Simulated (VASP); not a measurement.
# Interstitial N in a supercell of PtSe2 (Sudovikovite), part 4 of 5

How easily does interstitial N form in PtSe2 (Sudovikovite)? The host is relaxed first, then a supercell is run with and without the defect. The start is a cell from a database of measured crystal structures.

VASP 6.6.1, plane waves and PAW; the level of theory is named at each step.

So far. Step 5 (Reference Pt): The run ended after 3 ionic steps, 0.004 eV below its first step, once forces and stress met EDIFFG = -0.02. Step 5 (Reference Pt): Energy at zero smearing: -7.50687 eV.

The database entry behind the starting cell has ideal inner coordinates that were not refined, so it need not match the best structure at ambient conditions.

### 6. Reference Se

This step: LDA; plane waves and PAW (Se) (VASP 6.6.1).

System of this step: Se. The structure is trigonal, space group P3_121 (No. 152). The conventional cell has a = 4.505 Å, b = 4.505 Å, c = 4.979 Å, α = 90.00°, β = 90.00°, γ = 120.00°. Se has 2 Se at 2.38 Å nearest.

Se is not exchanged here; its energy serves the host's formation enthalpy.

The input, INCAR:

```
SYSTEM = Se
PREC = Normal
ENCUT = 400
EDIFF = 1E-05
NELM = 120
ISMEAR = 0
SIGMA = 0.1
LREAL = Auto
ALGO = Fast
GGA = CA
NBANDS = 15
LORBIT = 11
LWAVE = .FALSE.
LCHARG = .FALSE.
KPAR = 4
LASPH = .TRUE.
IBRION = 2
NSW = 25
ISIF = 3
EDIFFG = -0.02
POTIM = 0.4
```

The input, POSCAR:

```
Se
1.0
    4.5048207049      0.0000000000      0.0000000000
   -2.2524103524      3.9012891699      0.0000000000
    0.0000000000      0.0000000000      4.9787963167
Se
3
Direct
    0.2178929800      0.0000000000      0.3333333300
    0.0000000000      0.2178929800      0.6666666700
    0.7821070200      0.7821070200      0.0000000000
```

The input, KPOINTS:

```
Automatic mesh
0
Gamma
7 7 6
0 0 0
```

The projector-augmented-wave data sets are Se (LDA family, release 64).

Command:

```
$ mpirun -np 4 vasp_std
```

The program printed:

```text
[banner, memory and clock lines left out]
running    4 mpi-ranks, on    1 nodes
 distrk:  each k-point on    1 cores,    4 groups
 distr:  one band on    1 cores,    1 groups

 POSCAR found type information on POSCAR Se
 POSCAR found :  1 types and       3 ions
 [... a notice as in an earlier step ...]

 LDA part: xc-table for (Slater(with rela. corr.)+CA(PZ))
 , standard interpolation
 POSCAR, INCAR and KPOINTS ok, starting setup
 FFT: planning ... GRIDC
 FFT: planning ... GRID_SOFT
 FFT: planning ... GRID
 WAVECAR not read
 entering main loop
       N       E                     dE             d eps       ncg     rms          rms(c)
DAV:   1     0.713324297214E+02    0.71332E+02   -0.61299E+03  1200   0.800E+02
DAV:   2    -0.751730776885E+01   -0.78850E+02   -0.74982E+02  1615   0.144E+02
DAV:   3    -0.123367526321E+02   -0.48194E+01   -0.48023E+01  1396   0.420E+01
DAV:   4    -0.123745010867E+02   -0.37748E-01   -0.37741E-01  1634   0.443E+00
DAV:   5    -0.123748034012E+02   -0.30231E-03   -0.30231E-03  1438   0.382E-01    0.702E+00
RMM:   6    -0.122783787498E+02    0.96425E-01   -0.38912E-02  1200   0.113E+00    0.421E+00
RMM:   7    -0.122405510494E+02    0.37828E-01   -0.79881E-02  1238   0.175E+00    0.200E-01
RMM:   8    -0.122396760683E+02    0.87498E-03   -0.64749E-03  1200   0.568E-01    0.543E-02
RMM:   9    -0.122397236546E+02   -0.47586E-04   -0.53607E-04  1200   0.179E-01    0.363E-02
RMM:  10    -0.122397313465E+02   -0.76919E-05   -0.86210E-05  1190   0.691E-02
   1 F= -.12239731E+02 E0= -.12239731E+02  d E =-.122397E+02
 curvature:   0.00 expect dE= 0.000E+00 dE for cont linesearch  0.000E+00
 trial: gam= 0.00000 g(F)=  0.170E-02 g(S)=  0.474E-01 ort = 0.000E+00 (trialstep = 0.100E+01)
 search vector abs. value=  0.491E-01
 bond charge predicted
       N       E                     dE             d eps       ncg     rms          rms(c)
DAV:   1    -0.123804775556E+02   -0.14075E+00   -0.23474E+00  1200   0.828E+00    0.158E+00
RMM:   2    -0.122974613317E+02    0.83016E-01   -0.10265E-01  1200   0.168E+00    0.801E-01
RMM:   3    -0.122724868938E+02    0.24974E-01   -0.91509E-02  1200   0.151E+00    0.210E-01
RMM:   4    -0.122726525625E+02   -0.16567E-03   -0.51803E-03  1200   0.498E-01    0.141E-01
RMM:   5    -0.122726765320E+02   -0.23970E-04   -0.81682E-04  1201   0.183E-01    0.943E-02
RMM:   6    -0.122726758180E+02    0.71401E-06   -0.12181E-04  1200   0.769E-02    0.202E-02
RMM:   7    -0.122726717270E+02    0.40910E-05   -0.44937E-05  1036   0.411E-02
   2 F= -.12272672E+02 E0= -.12272672E+02  d E =-.329404E-01
[... from here on, the cycles between the ionic steps are left out ...]
   3 F= -.12275494E+02 E0= -.12275494E+02  d E =-.357627E-01
   4 F= -.12297203E+02 E0= -.12297203E+02  d E =-.217087E-01
   5 F= -.12354672E+02 E0= -.12354672E+02  d E =-.791778E-01
   6 F= -.12415169E+02 E0= -.12415169E+02  d E =-.139675E+00
   7 F= -.12463559E+02 E0= -.12463559E+02  d E =-.483905E-01
   8 F= -.12466736E+02 E0= -.12466735E+02  d E =-.515667E-01
   9 F= -.12467420E+02 E0= -.12467420E+02  d E =-.522513E-01
  10 F= -.12472857E+02 E0= -.12472857E+02  d E =-.543720E-02
  11 F= -.12481132E+02 E0= -.12481132E+02  d E =-.137123E-01
  12 F= -.12481429E+02 E0= -.12481429E+02  d E =-.140084E-01
  13 F= -.12481431E+02 E0= -.12481431E+02  d E =-.140109E-01
  14 F= -.12481795E+02 E0= -.12481795E+02  d E =-.363678E-03
  15 F= -.12481922E+02 E0= -.12481922E+02  d E =-.490557E-03
  16 F= -.12482155E+02 E0= -.12482155E+02  d E =-.233580E-03
 ZBRENT: can't locate minimum, use default step
 trial-energy change:   -0.000234  1 .order   -0.000241   -0.000264   -0.000218
 step:   1.8384(harm=  2.6127)  dis= 0.00591  next Energy=   -12.482673 (dE=-0.751E-03)
 bond charge predicted
       N       E                     dE             d eps       ncg     rms          rms(c)
DAV:   1    -0.124838044519E+02   -0.16496E-02   -0.95275E-02  1228   0.174E+00    0.191E-01
RMM:   2    -0.124828482309E+02    0.95622E-03   -0.38409E-03  1200   0.403E-01    0.112E-01
RMM:   3    -0.124824098954E+02    0.43834E-03   -0.14122E-03  1200   0.216E-01    0.385E-02
RMM:   4    -0.124824121130E+02   -0.22176E-05   -0.11409E-04  1200   0.743E-02    0.193E-02
RMM:   5    -0.124824119735E+02    0.13943E-06   -0.15446E-05   857   0.257E-02
  17 F= -.12482412E+02 E0= -.12482412E+02  d E =-.490396E-03
 curvature:  -3.07 expect dE=-0.125E-04 dE for cont linesearch -0.115E-06
 trial: gam= 0.06541 g(F)=  0.163E-05 g(S)=  0.242E-05 ort = 0.763E-05 (trialstep = 0.735E+00)
 search vector abs. value=  0.117E-04
 reached required accuracy - stopping structural energy minimisation
```

The job ended after 19 s (4 MPI ranks of Intel Xeon 6975P-C (Granite Rapids), shared host; peak memory 0.57 GiB; 74 s of CPU time).

Parts of OUTCAR (step 6):

```text
   k-points           NKPTS =     40   k-points in BZ     NKDIM =     40   number of bands    NBANDS=     15

   ENCUT  =  400.0 eV  29.40 Ry    5.42 a.u.   7.35  7.35  8.12*2*pi/ulx,y,z

   NELECT =      18.0000    total number of electrons

 E-fermi :   4.6950

 k-point     1 :       0.0000    0.0000    0.0000
  band No.  band energies     occupation
    ...
      5       0.9414      2.00000
      6       0.9414      2.00000
      7       2.4061      2.00000
      8       2.4061      2.00000
      9       3.6894      2.00000
     10       5.6883      0.00000
     11       5.6883      0.00000
     12       6.3676      0.00000
     13      10.5505      0.00000
     14      10.5505      0.00000
    ...

  Total       -0.0067201     -0.0067201     -0.0098863     -0.0000000     -0.0000000     -0.0000000
  in kB       -0.1548640     -0.1548640     -0.2278279     -0.0000000     -0.0000000     -0.0000000
  external PRESSURE =      -0.1791853 kB  Pullay stress =       0.0000000 kB

 POSITION                                       TOTAL-FORCE (eV/Angst)
 -----------------------------------------------------------------------------------
      1.00719     -0.00000      1.71026        -0.003756      0.000000      0.000000
      3.45199      0.87225      3.42053         0.001878     -0.003252     -0.000000
      1.47420      2.55339     -0.00000         0.001878      0.003252     -0.000000
 -----------------------------------------------------------------------------------
    total drift:                                0.000003     -0.000004      0.000000

  FREE ENERGIE OF THE ION-ELECTRON SYSTEM (eV)
  ---------------------------------------------------
  free  energy   TOTEN  =       -12.4824119735 eV

  energy  without entropy=      -12.4824119735  energy(sigma->0) =      -12.48241197

[... 1 part as in an earlier step ...]

[... 15 further parts left out ...]
```

CONTCAR:

```
Se
   1.00000000000000
     3.9555878145626551   -0.0000000000066843   -0.0000000000000000
    -1.9777939072432125    3.4256395342905122    0.0000000000000000
    -0.0000000000000000    0.0000000000000000    5.1307921934661094
  Se
     3
Direct
     0.2546244468170586    0.0000000000000212    0.3333333300000021
     0.9999999999999968    0.2546244468170096    0.6666666699999979
     0.7453755531829448    0.7453755531829691    0.0000000000000000
```

The gap is read on the k-mesh alone, so it is an upper bound where the band edges lie off the mesh. After so large a change of volume the plane waves of the start cell no longer fit, so the final stress carries a basis-set error. The run keeps the 6 symmetry operations of its start, so it cannot find a distortion of lower symmetry.

Step by step:

| step | energy less that of the first step (eV) | largest force (eV/Å) | pressure (GPa) | volume (Å³) |
| --- | --- | --- | --- | --- |
| 1 | 0.0000 | 0.1210 | -2.01 | 87.50 |
| 2 | -0.0329 | 0.5198 | -0.24 | 83.85 |
| 3 | -0.0358 | 0.6733 | 0.60 | 82.45 |
| 4 | -0.0575 | 0.6499 | 0.61 | 81.19 |
| 5 | -0.1149 | 0.5730 | 1.09 | 77.49 |
| 6 | -0.1754 | 0.5206 | 3.14 | 70.37 |
| 7 | -0.2238 | 0.0664 | 0.27 | 71.04 |
| 8 | -0.2270 | 0.1375 | -1.11 | 71.42 |
| 9 | -0.2277 | 0.0904 | -0.81 | 71.32 |
| 10 | -0.2331 | 0.0866 | -0.63 | 70.82 |
| 11 | -0.2414 | 0.0607 | -0.14 | 69.29 |
| 12 | -0.2417 | 0.0551 | -0.01 | 68.93 |
| 13 | -0.2417 | 0.0549 | -0.05 | 68.98 |
| 14 | -0.2421 | 0.0286 | 0.11 | 68.99 |
| 15 | -0.2422 | 0.0068 | 0.25 | 68.99 |
| 16 | -0.2424 | 0.0092 | 0.18 | 69.12 |
| 17 | -0.2427 | 0.0038 | -0.02 | 69.52 |

| cell as run | before | after | change |
| --- | --- | --- | --- |
| a (Å) | 4.505 | 3.956 | -12.2 % |
| b (Å) | 4.505 | 3.956 | -12.2 % |
| c (Å) | 4.979 | 5.131 | +3.1 % |
| volume (Å³/atom) | 29.17 | 23.17 | -20.5 % |

The atoms that moved most (Å, as changes of fractional coordinates times the final cell):

| atom | dx | dy | dz | length |
| --- | --- | --- | --- | --- |
| Se2 | -0.073 | 0.126 | 0.000 | 0.145 |
| Se1 | 0.145 | 0.000 | 0.000 | 0.145 |
| Se3 | -0.073 | -0.126 | 0.000 | 0.145 |

Final coordinates:

```
Se
1.0
     3.95559    0.00000    0.00000
    -1.97779    3.42564    0.00000
     0.00000    0.00000    5.13079
Se
3
Direct
  0.25462 0.00000 0.33333
  0.00000 0.25462 0.66667
  0.74538 0.74538 0.00000
```

This step gave:

```yaml
electronic_cycles: 94
electrons: 18
free_energy_toten: -12.48 eV
fermi_energy: 4.695 eV
labelled_metallic_from_the_levels_on_this_mesh: no
gap_on_the_k_mesh: 0.8408 eV
least_direct_gap_on_the_k_mesh: 1.032 eV
```

The run ended after 17 ionic steps, 0.243 eV below its first step, once forces and stress met EDIFFG = -0.02.

Energy at zero smearing: -12.48241 eV.

### 7. Relaxing the defect

This step: LDA; plane waves and PAW (Pt, Se, N) (VASP 6.6.1).

System of this step: Sudovikovite. The cell holds 37 atoms: 12 Pt, 24 Se and 1 N. Cell: a = 8.061 Å, b = 8.061 Å, c = 18.253 Å, α = 118.0°, β = 118.0°, γ = 106.9°. It derives from PtSe2 (Sudovikovite). Nearest the centre at fractional (0.708, 0.542, 0.167): N37 at 0.00 Å, Se13 at 2.16 Å, Se15 at 2.16 Å, Se24 at 2.16 Å, Se25 at 2.33 Å, Se26 at 2.47 Å, Pt5 at 2.47 Å, Pt2 at 2.47 Å.

The host is treated as a metal, since its gap is under 0.3 eV or closed. The run keeps 2 symmetry operations, which cuts the number of k-points but bars distortions that break them. The atoms relax at the host's fixed cell.

The input, INCAR:

```
SYSTEM = Pt12Se24N
PREC = Normal
ENCUT = 400
EDIFF = 1E-05
NELM = 120
ISMEAR = 1
SIGMA = 0.2
LREAL = Auto
ALGO = Fast
GGA = CA
NBANDS = 160
LASPH = .TRUE.
LORBIT = 11
LWAVE = .FALSE.
LCHARG = .TRUE.
KPAR = 4
IBRION = 2
NSW = 50
ISIF = 2
EDIFFG = -0.03
POTIM = 0.4
MAXMIX = 40
ISYM = 2
```

The input, POSCAR:

```
Pt12Se24N
1.0
   -5.6089162308      3.2383092957      4.7995341556
    5.6089162308     -3.2383092957      4.7995341556
    5.6089162308      9.7149278871    -14.3986024668
Pt Se N
12 24 1
Direct
    0.0000000000      0.0000000000      0.0000000000
    0.5000000000      0.5000000000      0.0000000000
    0.5000000000      0.0000000000      0.1666666700
    0.0000000000      0.5000000000      0.1666666700
    0.0000000000      0.0000000000      0.3333333300
    0.5000000000      0.5000000000      0.3333333300
    0.5000000000      0.0000000000      0.5000000000
    0.0000000000      0.5000000000      0.5000000000
    0.0000000000      0.0000000000      0.6666666700
    0.5000000000      0.5000000000      0.6666666700
    0.5000000000      0.0000000000      0.8333333300
    0.0000000000      0.5000000000      0.8333333300
    0.5347341500      0.7014008100      0.1666666700
    0.0347341500      0.2014008100      0.1666666700
    0.0347341500      0.7014008100      0.3333333300
    0.5347341500      0.2014008100      0.3333333300
    0.5347341500      0.7014008100      0.5000000000
    0.0347341500      0.2014008100      0.5000000000
    0.0347341500      0.7014008100      0.6666666700
    0.5347341500      0.2014008100      0.6666666700
    0.5347341500      0.7014008100      0.8333333300
    0.0347341500      0.2014008100      0.8333333300
    0.0347341500      0.7014008100      0.0000000000
    0.5347341500      0.2014008100      0.0000000000
    0.4652658500      0.2985991900      0.1666666700
    0.9652658500      0.7985991900      0.1666666700
    0.9652658500      0.2985991900      0.3333333300
    0.4652658500      0.7985991900      0.3333333300
    0.4652658500      0.2985991900      0.5000000000
    0.9652658500      0.7985991900      0.5000000000
    0.9652658500      0.2985991900      0.6666666700
    0.4652658500      0.7985991900      0.6666666700
    0.4652658500      0.2985991900      0.8333333300
    0.9652658500      0.7985991900      0.8333333300
    0.9652658500      0.2985991900      0.0000000000
    0.4652658500      0.7985991900      0.0000000000
    0.7083333300      0.5416666700      0.1666666700
```

The input, KPOINTS:

```
Automatic mesh
0
Gamma
4 4 4
0 0 0
```

PAW data sets: Pt, Se and N (LDA family, release 64).

Command:

```
$ mpirun -np 4 vasp_std
```

The program printed:

```text
[banner, memory and clock lines left out]
running    4 mpi-ranks, on    1 nodes
[...]
LDA part: xc-table for (Slater(with rela. corr.)+CA(PZ))
 , standard interpolation
 POSCAR, INCAR and KPOINTS ok, starting setup
[...]
entering main loop
       N       E                     dE             d eps       ncg     rms          rms(c)
DAV:   1     0.141352950680E+04    0.14135E+04   -0.10603E+05  7680   0.123E+03
DAV:   2    -0.961095595025E+02   -0.15096E+04   -0.14527E+04  8920   0.259E+02
DAV:   3    -0.214722592294E+03   -0.11861E+03   -0.11339E+03  8728   0.684E+01
DAV:   4    -0.218695308921E+03   -0.39727E+01   -0.38863E+01  9320   0.124E+01
[...]
RMM:  14    -0.208245157035E+03   -0.49231E-04   -0.83723E-04  8383   0.438E-02    0.426E-02
RMM:  15    -0.208245158659E+03   -0.16234E-05   -0.14414E-04  7641   0.215E-02    0.192E-02
RMM:  16    -0.208245159322E+03   -0.66365E-06   -0.35455E-05  5269   0.997E-03
   1 F= -.20824516E+03 E0= -.20824343E+03  d E =-.208245E+03
[... from here on, the cycles between the ionic steps are left out ...]
   2 F= -.20857381E+03 E0= -.20857523E+03  d E =-.328650E+00
   3 F= -.20868474E+03 E0= -.20868796E+03  d E =-.439580E+00
   4 F= -.20893683E+03 E0= -.20894241E+03  d E =-.252093E+00
   5 F= -.20958176E+03 E0= -.20958938E+03  d E =-.897022E+00
   6 F= -.20948639E+03 E0= -.20949301E+03  d E =-.801648E+00
   7 F= -.20960189E+03 E0= -.20960933E+03  d E =-.917153E+00
   8 F= -.21001017E+03 E0= -.21001759E+03  d E =-.408282E+00
   9 F= -.21007558E+03 E0= -.21008315E+03  d E =-.473687E+00
  10 F= -.21038940E+03 E0= -.21039791E+03  d E =-.313821E+00
  11 F= -.21044294E+03 E0= -.21045201E+03  d E =-.367359E+00
  12 F= -.21050473E+03 E0= -.21051375E+03  d E =-.617888E-01
  13 F= -.21061541E+03 E0= -.21062413E+03  d E =-.172467E+00
  14 F= -.21062730E+03 E0= -.21063582E+03  d E =-.184359E+00
  15 F= -.21066354E+03 E0= -.21067226E+03  d E =-.362429E-01
  16 F= -.21067395E+03 E0= -.21068282E+03  d E =-.466533E-01
  17 F= -.21069954E+03 E0= -.21070863E+03  d E =-.255875E-01
  18 F= -.21072961E+03 E0= -.21073906E+03  d E =-.556597E-01
[...]
hard stop encountered!  aborting job ...
[...]
|     The electronic self-consistency was not achieved in the given           |
[...]
soft stop encountered!  aborting job ...
  19 F= -.21072593E+03 E0= -.21073582E+03  d E =0.296633E-01
 deleting file STOPCAR
```

Wall time 50 min (4 MPI ranks); peak memory 4.5 GiB.

Relaxation path:

| step | energy less that of the first step (eV) | largest force (eV/Å) |
| --- | --- | --- |
| 1 | 0.0000 | 1.9341 |
| 2 | -0.3287 | 2.3346 |
| 3 | -0.4396 | 2.6795 |
| 4 | -0.6917 | 3.1331 |
| 5 | -1.3366 | 1.8979 |
| 6 | -1.2412 | 4.3512 |
| 7 | -1.3567 | 1.9517 |
| 8 | -1.7650 | 3.1845 |
| 9 | -1.8304 | 4.6107 |
| 10 | -2.1442 | 1.7645 |
| 11 | -2.1978 | 0.5951 |
| 12 | -2.2596 | 0.5310 |
| 13 | -2.3702 | 0.5599 |
| 14 | -2.3821 | 0.5939 |
| 15 | -2.4184 | 0.3670 |
| 16 | -2.4288 | 1.0319 |
| 17 | -2.4544 | 0.7720 |
| 18 | -2.4845 | 0.3165 |

The atoms that moved most (Å):

| atom | dx | dy | dz | length |
| --- | --- | --- | --- | --- |
| N37 | 0.088 | -0.051 | -0.845 | 0.851 |
| Se25 | 0.049 | -0.028 | -0.230 | 0.237 |
| Se13 | -0.115 | 0.066 | 0.062 | 0.146 |
| Se24 | 0.022 | 0.003 | 0.100 | 0.103 |
| Se15 | 0.009 | -0.020 | 0.100 | 0.103 |
| Pt5 | 0.009 | 0.018 | 0.093 | 0.095 |
| Pt2 | -0.011 | -0.017 | 0.093 | 0.095 |
| Pt4 | -0.008 | 0.005 | 0.089 | 0.090 |

Final coordinates:

```cif
data_structure
_symmetry_space_group_name_H-M 'P 1'
_symmetry_Int_Tables_number 1
_cell_length_a 8.0611
_cell_length_b 8.0611
_cell_length_c 18.2527
_cell_angle_alpha 118.013
_cell_angle_beta 118.013
_cell_angle_gamma 106.919
_cell_volume 697.41
loop_
_atom_site_label
_atom_site_type_symbol
_atom_site_fract_x
_atom_site_fract_y
_atom_site_fract_z
_atom_site_occupancy
Pt1 Pt 0.98832 0.99341 0.99623 1
Pt2 Pt 0.50711 0.50685 0.99821 1
Pt3 Pt 0.50258 0.99738 0.16667 1
Pt4 Pt 0.01002 0.50852 0.16667 1
Pt5 Pt 0.01247 0.01221 0.33512 1
Pt6 Pt 0.49964 0.50474 0.33711 1
Pt7 Pt 0.50950 0.00862 0.50224 1
Pt8 Pt 0.00048 0.50058 0.49919 1
Pt9 Pt 0.00428 0.00279 0.66803 1
Pt10 Pt 0.50019 0.49871 0.66531 1
Pt11 Pt 0.50279 0.00191 0.83110 1
Pt12 Pt 0.00290 0.50300 0.83414 1
Se13 Se 0.55138 0.69758 0.16667 1
Se14 Se 0.03040 0.20502 0.16667 1
Se15 Se 0.04204 0.71146 0.33215 1
Se16 Se 0.53559 0.20008 0.33440 1
Se17 Se 0.53997 0.71127 0.50456 1
Se18 Se 0.03801 0.20358 0.49909 1
Se19 Se 0.03874 0.70294 0.66716 1
Se20 Se 0.53726 0.20146 0.66617 1
Se21 Se 0.52628 0.69758 0.82877 1
Se22 Se 0.04075 0.20631 0.83425 1
Se23 Se 0.03239 0.69687 0.99893 1
Se24 Se 0.54559 0.21501 0.00118 1
Se25 Se 0.43697 0.27904 0.16667 1
Se26 Se 0.97277 0.80489 0.16667 1
Se27 Se 0.96567 0.30145 0.33250 1
Se28 Se 0.47298 0.80521 0.33649 1
Se29 Se 0.47444 0.30380 0.50246 1
Se30 Se 0.96663 0.80062 0.50060 1
Se31 Se 0.97975 0.30888 0.67181 1
Se32 Se 0.46432 0.79345 0.66152 1
Se33 Se 0.46707 0.29643 0.83088 1
Se34 Se 0.96483 0.79882 0.83273 1
Se35 Se 0.96352 0.29575 0.99685 1
Se36 Se 0.46819 0.80396 0.00084 1
N37 N 0.61253 0.46148 0.16667 1
```

The stop cut the electronic loop of the last step short, so that step is set aside; the step before it may be unsound too where the loop had begun to diverge.

The run met its time limit with a largest force of 0.32 eV/Å at its last finished step, so it is continued.

(Part 4 of 5 ends here.)

[Lines on the potential files, build, host, timing and source positions are cut from VASP's logs without a mark.]

[Logs are printed without paths, hosts, clocks, repeated set-up lines and the standing remarks that a program may print on its own settings, such as how far it seeks lower states.]

[Hosts, paths, dates, database ids (printed as entryN), source tags and the programs' standing remarks are cut or masked in the printed files.]

[In band tables of VASP the shares of atoms and orbitals are scaled to a sum of 1 inside the atoms' spheres.]

[Runs that stopped without an error message from VASP are left out.]
